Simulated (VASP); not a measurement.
# Dynamics of MoS2 at finite temperature

Wanted: temperature and structure of MoS2 along a short trajectory. The start is a cell from a database of measured crystal structures.

Main program and level: VASP 6.6.1; PBE, no spin polarisation; plane waves and PAW (Mo, S).

The database entry behind the starting cell differs from later determinations by our own check (about 0.3 % long), so it need not match the best structure at ambient conditions.

## 1. The starting structure

Symmetry: P6_3/mmc, No. 194, hexagonal system. Conventional cell: a = 3.169 Å, b = 3.169 Å, c = 12.324 Å, α = 90.00°, β = 90.00°, γ = 120.00°. Nearest to Mo lie 6 S at 2.41 Å. Nearest to S lie 3 Mo at 2.41 Å. Farther neighbours and most contacts between anions are not listed.

As a file:

```cif
data_structure
_symmetry_space_group_name_H-M 'P 1'
_symmetry_Int_Tables_number 1
_cell_length_a 3.1690
_cell_length_b 3.1690
_cell_length_c 12.3240
_cell_angle_alpha 90.000
_cell_angle_beta 90.000
_cell_angle_gamma 120.000
_cell_volume 107.18
loop_
_atom_site_label
_atom_site_type_symbol
_atom_site_fract_x
_atom_site_fract_y
_atom_site_fract_z
_atom_site_occupancy
Mo1 Mo 0.66667 0.33333 0.75000 1
Mo2 Mo 0.33333 0.66667 0.25000 1
S3 S 0.66667 0.33333 0.37700 1
S4 S 0.33333 0.66667 0.87700 1
S5 S 0.66667 0.33333 0.12300 1
S6 S 0.33333 0.66667 0.62300 1
```

## 2. Relax the host

First cell and atoms are relaxed at a raised cutoff, so that later runs start from this functional's own cell.

INCAR reads:

```
SYSTEM = MoS2
PREC = Accurate
ENCUT = 350
EDIFF = 1E-06
NELM = 120
ISMEAR = 0
SIGMA = 0.1
LREAL = .FALSE.
ALGO = Normal
GGA = PE
NBANDS = 24
LASPH = .TRUE.
LORBIT = 11
LWAVE = .FALSE.
LCHARG = .FALSE.
KPAR = 4
IBRION = 2
NSW = 40
ISIF = 3
EDIFFG = -0.02
POTIM = 0.4
```

POSCAR reads:

```
MoS2
1.0
    3.1690000000      0.0000000000      0.0000000000
   -1.5845000000      2.7444345046      0.0000000000
    0.0000000000      0.0000000000     12.3240000000
Mo S
2 4
Direct
    0.6666666667      0.3333333333      0.7500000000
    0.3333333333      0.6666666667      0.2500000000
    0.6666666667      0.3333333333      0.3770000000
    0.3333333333      0.6666666667      0.8770000000
    0.6666666667      0.3333333333      0.1230000000
    0.3333333333      0.6666666667      0.6230000000
```

KPOINTS reads:

```
Automatic mesh
0
Gamma
7 7 2
0 0 0
```

The projector-augmented-wave data sets are Mo and S (PBE family, release 64).

Run with:

```console
> mpirun -np 4 vasp_std
```

What it wrote:

```text
[banner, memory and clock lines left out]
running    4 mpi-ranks, on    1 nodes
 distrk:  each k-point on    1 cores,    4 groups
 distr:  one band on    1 cores,    1 groups

 POSCAR found type information on POSCAR MoS
 POSCAR found :  2 types and       6 ions
 LDA part: xc-table for (Slater+PW92), standard interpolation
 POSCAR, INCAR and KPOINTS ok, starting setup
 FFT: planning ... GRIDC
 FFT: planning ... GRID_SOFT
 FFT: planning ... GRID
 WAVECAR not read
 entering main loop
       N       E                     dE             d eps       ncg     rms          rms(c)
DAV:   1     0.146453882618E+03    0.14645E+03   -0.13000E+04   768   0.966E+02
DAV:   2    -0.356218437924E+02   -0.18208E+03   -0.17470E+03  1064   0.225E+02
DAV:   3    -0.463796670744E+02   -0.10758E+02   -0.10688E+02  1016   0.562E+01
DAV:   4    -0.465927701440E+02   -0.21310E+00   -0.21269E+00  1024   0.836E+00
DAV:   5    -0.465979347774E+02   -0.51646E-02   -0.51630E-02  1032   0.119E+00    0.359E+01
DAV:   6    -0.443198401308E+02    0.22781E+01   -0.17401E+01   976   0.208E+01    0.138E+01
DAV:   7    -0.439175949193E+02    0.40225E+00   -0.88764E+00   992   0.174E+01    0.996E+00
DAV:   8    -0.435100803273E+02    0.40751E+00   -0.12391E+00  1032   0.646E+00    0.244E+00
DAV:   9    -0.435128543295E+02   -0.27740E-02   -0.14364E-01  1080   0.207E+00    0.698E-01
DAV:  10    -0.435086845525E+02    0.41698E-02   -0.29582E-02  1080   0.978E-01    0.289E-01
DAV:  11    -0.435087248126E+02   -0.40260E-04   -0.32565E-03  1096   0.359E-01    0.837E-02
DAV:  12    -0.435087078862E+02    0.16926E-04   -0.40061E-04  1048   0.126E-01    0.409E-02
DAV:  13    -0.435087209788E+02   -0.13093E-04   -0.48657E-05  1040   0.459E-02    0.219E-02
DAV:  14    -0.435087266379E+02   -0.56591E-05   -0.11875E-05   920   0.205E-02    0.467E-03
DAV:  15    -0.435087267340E+02   -0.96079E-07   -0.11899E-06   728   0.614E-03
   1 F= -.43508727E+02 E0= -.43508727E+02  d E =-.435087E+02
 curvature:   0.00 expect dE= 0.000E+00 dE for cont linesearch  0.000E+00
 trial: gam= 0.00000 g(F)=  0.401E-03 g(S)=  0.283E-01 ort = 0.000E+00 (trialstep = 0.100E+01)
 search vector abs. value=  0.287E-01
 bond charge predicted
       N       E                     dE             d eps       ncg     rms          rms(c)
DAV:   1    -0.435584527722E+02   -0.49726E-01   -0.14646E+00   784   0.658E+00    0.239E+00
DAV:   2    -0.435235419009E+02    0.34911E-01   -0.53684E-02   768   0.125E+00    0.117E+00
DAV:   3    -0.435124361935E+02    0.11106E-01   -0.36483E-02   776   0.838E-01    0.304E-01
DAV:   4    -0.435124247556E+02    0.11438E-04   -0.52531E-04   976   0.139E-01    0.256E-01
DAV:   5    -0.435124144763E+02    0.10279E-04   -0.31448E-04  1000   0.101E-01    0.971E-02
DAV:   6    -0.435123492481E+02    0.65228E-04   -0.34058E-04  1048   0.108E-01    0.551E-02
DAV:   7    -0.435123477588E+02    0.14893E-05   -0.12666E-05  1032   0.241E-02    0.312E-02
DAV:   8    -0.435123465703E+02    0.11885E-05   -0.11423E-05   968   0.165E-02    0.177E-02
DAV:   9    -0.435123454980E+02    0.10724E-05   -0.12986E-06   520   0.764E-03    0.129E-02
DAV:  10    -0.435123457307E+02   -0.23270E-06   -0.45069E-07   488   0.492E-03
   2 F= -.43512346E+02 E0= -.43512346E+02  d E =-.361900E-02
[... from here on, the cycles between the ionic steps are left out ...]
   3 F= -.43516822E+02 E0= -.43516822E+02  d E =-.809522E-02
   4 F= -.43525450E+02 E0= -.43525450E+02  d E =-.862757E-02
   5 F= -.43538078E+02 E0= -.43538078E+02  d E =-.212565E-01
   6 F= -.43544874E+02 E0= -.43544874E+02  d E =-.679601E-02
   7 F= -.43559865E+02 E0= -.43559865E+02  d E =-.217866E-01
   8 F= -.43569683E+02 E0= -.43569683E+02  d E =-.316046E-01
   9 F= -.43573229E+02 E0= -.43573229E+02  d E =-.354610E-02
  10 F= -.43573446E+02 E0= -.43573446E+02  d E =-.376315E-02
  11 F= -.43573542E+02 E0= -.43573542E+02  d E =-.957854E-04
 trial-energy change:   -0.000096  1 .order   -0.000230   -0.006158    0.005697
 step:   0.6154(harm=  0.6362)  dis= 0.00748  next Energy=   -43.574976 (dE=-0.153E-02)
 bond charge predicted
       N       E                     dE             d eps       ncg     rms          rms(c)
DAV:   1    -0.435832536301E+02   -0.97116E-02   -0.59575E-01   792   0.370E+00    0.793E-01
DAV:   2    -0.435772234761E+02    0.60302E-02   -0.27973E-02   792   0.977E-01    0.435E-01
DAV:   3    -0.435756330007E+02    0.15905E-02   -0.19504E-03   920   0.217E-01    0.232E-01
DAV:   4    -0.435749458571E+02    0.68714E-03   -0.23788E-03   800   0.224E-01    0.865E-02
DAV:   5    -0.435749652931E+02   -0.19436E-04   -0.15546E-04   904   0.807E-02    0.502E-02
DAV:   6    -0.435749675672E+02   -0.22741E-05   -0.85877E-05   976   0.531E-02    0.131E-02
DAV:   7    -0.435749644597E+02    0.31075E-05   -0.57952E-06   976   0.155E-02    0.674E-03
DAV:   8    -0.435749647484E+02   -0.28866E-06   -0.10857E-06   456   0.555E-03
  12 F= -.43574965E+02 E0= -.43574965E+02  d E =-.151860E-02
 curvature:  -1.90 expect dE=-0.619E-04 dE for cont linesearch -0.192E-07
 trial: gam= 0.04133 g(F)=  0.136E-04 g(S)=  0.191E-04 ort = 0.174E-04 (trialstep = 0.110E+01)
 search vector abs. value=  0.854E-04
 reached required accuracy - stopping structural energy minimisation
```

The job ended after 83 s (4 MPI ranks of AMD EPYC 7R43, shared host; peak memory 0.68 GiB).

The logs omit lines about the potential files and the build; timing stands in the text.

From OUTCAR (step 2):

```text
ion  position               nearest neighbor table
   1  0.667  0.333  0.750-   4 2.41   6 2.41   4 2.41   6 2.41   4 2.41   6 2.41
   2  0.333  0.667  0.250-   3 2.41   5 2.41   3 2.41   5 2.41   3 2.41   5 2.41
   3  0.667  0.333  0.377-   2 2.41   2 2.41   2 2.41
   4  0.333  0.667  0.877-   1 2.41   1 2.41   1 2.41
   5  0.667  0.333  0.123-   2 2.41   2 2.41   2 2.41
   6  0.333  0.667  0.623-   1 2.41   1 2.41   1 2.41

  LATTYP: Found a hexagonal cell.
 ALAT       =     3.1690000000
 C/A-ratio  =     3.8889239508

 Subroutine GETGRP returns: Found 24 space group operations
 (whereof 12 operations were pure point group operations)

The static configuration has the point symmetry D_3d.
 The point group associated with its full space group is D_6h.

 Found     16 irreducible k-points:

   k-points           NKPTS =     16   k-points in BZ     NKDIM =     16   number of bands    NBANDS=     24

   dimension x,y,z NGX =    20 NGY =   20 NGZ =   80
   dimension x,y,z NGXF=    40 NGYF=   40 NGZF=  160

   ENCUT  =  350.0 eV  25.72 Ry    5.07 a.u.   4.83  4.83 18.80*2*pi/ulx,y,z

   NELECT =      36.0000    total number of electrons

 k-points in reciprocal lattice and weights: Automatic mesh
   0.00000000  0.00000000  0.00000000       0.010
   0.14285714  0.00000000  0.00000000       0.061
   0.28571429  0.00000000  0.00000000       0.061
   0.42857143 -0.00000000  0.00000000       0.061
   0.14285714  0.14285714  0.00000000       0.061
   0.28571429  0.14285714  0.00000000       0.122
   0.42857143  0.14285714  0.00000000       0.061
   0.28571429  0.28571429  0.00000000       0.061
   0.00000000  0.00000000  0.50000000       0.010
[...]
0.42857143  0.14285714  0.50000000       0.061
   0.28571429  0.28571429  0.50000000       0.061

 average (electrostatic) potential at core
       1 -39.3024       2 -39.3024       3 -87.1595       4 -87.1595       5 -87.1595
       6 -87.1595

 E-fermi :   4.9671

 k-point     1 :       0.0000    0.0000    0.0000
  band No.  band energies     occupation
    ...
     14       2.6542      2.00000
     15       2.6542      2.00000
     16       3.0593      2.00000
     17       3.7829      2.00000
     18       4.5047      2.00000
     19       6.9107      0.00000
     20       6.9107      0.00000
     21       6.9205      0.00000
     22       6.9205      0.00000
     23       7.1150      0.00000
    ...

 k-point     2 :       0.1429    0.0000    0.0000
  band No.  band energies     occupation
    ...
     14       2.2297      2.00000
     15       2.8481      2.00000
     16       3.4293      2.00000
     17       3.7199      2.00000
     18       4.1148      2.00000
     19       6.4171      0.00000
     20       6.6451      0.00000
     21       6.7506      0.00000
     22       6.7939      0.00000
     23       6.8065      0.00000
    ...

 k-point     3 :       0.2857    0.0000    0.0000
  band No.  band energies     occupation
    ...
     14       2.5418      2.00000
     15       2.5659      2.00000
     16       2.8719      2.00000
     17       3.1972      2.00000
     18       3.2832      2.00000
     19       6.0998      0.00000
     20       6.3664      0.00000
     21       6.4281      0.00000
     22       6.6378      0.00000
     23       7.0575      0.00000
    ...

  Total       -0.0000003     -0.0000003     -0.0544995      0.0000000     -0.0000000      0.0000000
  in kB       -0.0000040     -0.0000040     -0.7407251      0.0000000     -0.0000000      0.0000000
  external PRESSURE =      -0.2469110 kB  Pullay stress =       0.0000000 kB

  energy-cutoff  :      350.00
  volume of cell :      117.88
      direct lattice vectors                 reciprocal lattice vectors
     3.181443046 -0.000000000  0.000000000     0.314322773  0.181474338 -0.000000000
    -1.590721523  2.755210498 -0.000000000     0.000000000  0.362948675 -0.000000000
     0.000000000  0.000000000 13.448299720    -0.000000000  0.000000000  0.074358842

 POSITION                                       TOTAL-FORCE (eV/Angst)
 -----------------------------------------------------------------------------------
      1.59072      0.91840     10.08622         0.000000     -0.000000     -0.000000
     -0.00000      1.83681      3.36207         0.000000      0.000000     -0.000000
      1.59072      0.91840      4.92603         0.000000     -0.000000     -0.009378
     -0.00000      1.83681     11.65018        -0.000000      0.000000     -0.009378
      1.59072      0.91840      1.79812         0.000000     -0.000000      0.009378
     -0.00000      1.83681      8.52227        -0.000000      0.000000      0.009378
 -----------------------------------------------------------------------------------
    total drift:                               -0.000000      0.000000     -0.000000

  FREE ENERGIE OF THE ION-ELECTRON SYSTEM (eV)
  ---------------------------------------------------
  free  energy   TOTEN  =       -43.5749647484 eV

  energy  without entropy=      -43.5749647484  energy(sigma->0) =      -43.57496475

 reached required accuracy - stopping structural energy minimisation

 total charge
# of ion       s       p       d       tot
------------------------------------------
    1        0.416   0.599   4.414   5.429
    2        0.416   0.599   4.414   5.429
    3        1.364   2.332   0.000   3.696
    4        1.364   2.332   0.000   3.696
    5        1.364   2.332   0.000   3.696
    6        1.364   2.332   0.000   3.696
--------------------------------------------------
tot          6.290  10.524   8.827  25.642

[... 3 further parts left out ...]
```

This run has no spin polarisation, so a moment on Mo, if there is one, isn't seen. The gap is read on the k-mesh alone, so it is an upper bound where the band edges lie off the mesh. After so large a change of volume the plane waves of the start cell no longer fit, so the final stress carries a basis-set error. The data set Mo keeps the semicore shell frozen, which is cheaper and a little less accurate. The run keeps the 24 symmetry operations of its start, so it cannot find a distortion of lower symmetry.

The steps of the relaxation:

| step | energy less that of the first step (eV) | largest force (eV/Å) | pressure (GPa) | volume (Å³) |
| --- | --- | --- | --- | --- |
| 1 | 0.0000 | 0.0510 | 1.79 | 107.18 |
| 2 | -0.0036 | 0.4100 | -1.51 | 109.68 |
| 3 | -0.0081 | 0.2587 | -0.14 | 108.60 |
| 4 | -0.0167 | 0.1887 | -0.13 | 109.26 |
| 5 | -0.0294 | 0.0255 | -0.06 | 111.24 |
| 6 | -0.0361 | 0.0079 | -0.08 | 111.65 |
| 7 | -0.0511 | 0.0411 | -0.10 | 112.88 |
| 8 | -0.0610 | 0.1274 | 0.04 | 115.27 |
| 9 | -0.0645 | 0.0013 | 0.51 | 116.38 |
| 10 | -0.0647 | 0.0400 | 0.66 | 116.75 |
| 11 | -0.0648 | 0.0601 | -0.68 | 119.01 |
| 12 | -0.0662 | 0.0094 | -0.02 | 117.88 |

| conventional cell, symmetrised | before | after | change |
| --- | --- | --- | --- |
| a (Å) | 3.169 | 3.181 | +0.4 % |
| b (Å) | 3.169 | 3.181 | +0.4 % |
| c (Å) | 12.324 | 13.448 | +9.1 % |
| volume (Å³/atom) | 17.86 | 19.65 | +10.0 % |

The atoms that moved most (Å, as changes of fractional coordinates times the final cell):

| atom | dx | dy | dz | length |
| --- | --- | --- | --- | --- |
| S3 | 0.000 | 0.000 | -0.144 | 0.144 |
| S5 | 0.000 | 0.000 | 0.144 | 0.144 |
| S6 | 0.000 | 0.000 | 0.144 | 0.144 |
| S4 | 0.000 | 0.000 | -0.144 | 0.144 |

The relaxed structure:

```xyz
6
Lattice="3.1814 0.0000 0.0000 -1.5907 2.7552 0.0000 0.0000 0.0000 13.4483" Properties=species:S:1:pos:R:3 pbc="T T T"
Mo    1.5907    0.9184   10.0862
Mo    0.0000    1.8368    3.3621
S     1.5907    0.9184    4.9260
S     0.0000    1.8368   11.6502
S     1.5907    0.9184    1.7981
S     0.0000    1.8368    8.5223
```

Numbers from this step:

```yaml
electronic_cycles: 110
electrons: 36
free_energy_toten: -43.57 eV
fermi_energy: 4.967 eV
labelled_metallic_from_the_levels_on_this_mesh: no
gap_on_the_k_mesh: 1.391 eV
least_direct_gap_on_the_k_mesh: 2.075 eV
```

The run ended after 12 ionic steps, 0.066 eV below its first step, once forces and stress met EDIFFG = -0.02.

An edge changed by 9 % against the database cell. Without a dispersion term, weakly bound directions of a crystal swell by this much or more.

(Part 1 of 4 ends here.)

[Lines on the potential files, build, host, timing and source positions are cut from VASP's logs without a mark.]

[Logs are printed without paths, hosts, clocks, repeated set-up lines and the standing remarks that a program may print on its own settings, such as how far it seeks lower states.]

[Hosts, paths, dates, database ids (printed as entryN), source tags and the programs' standing remarks are cut or masked in the printed files.]

[Runs that stopped without an error message from VASP are left out.]
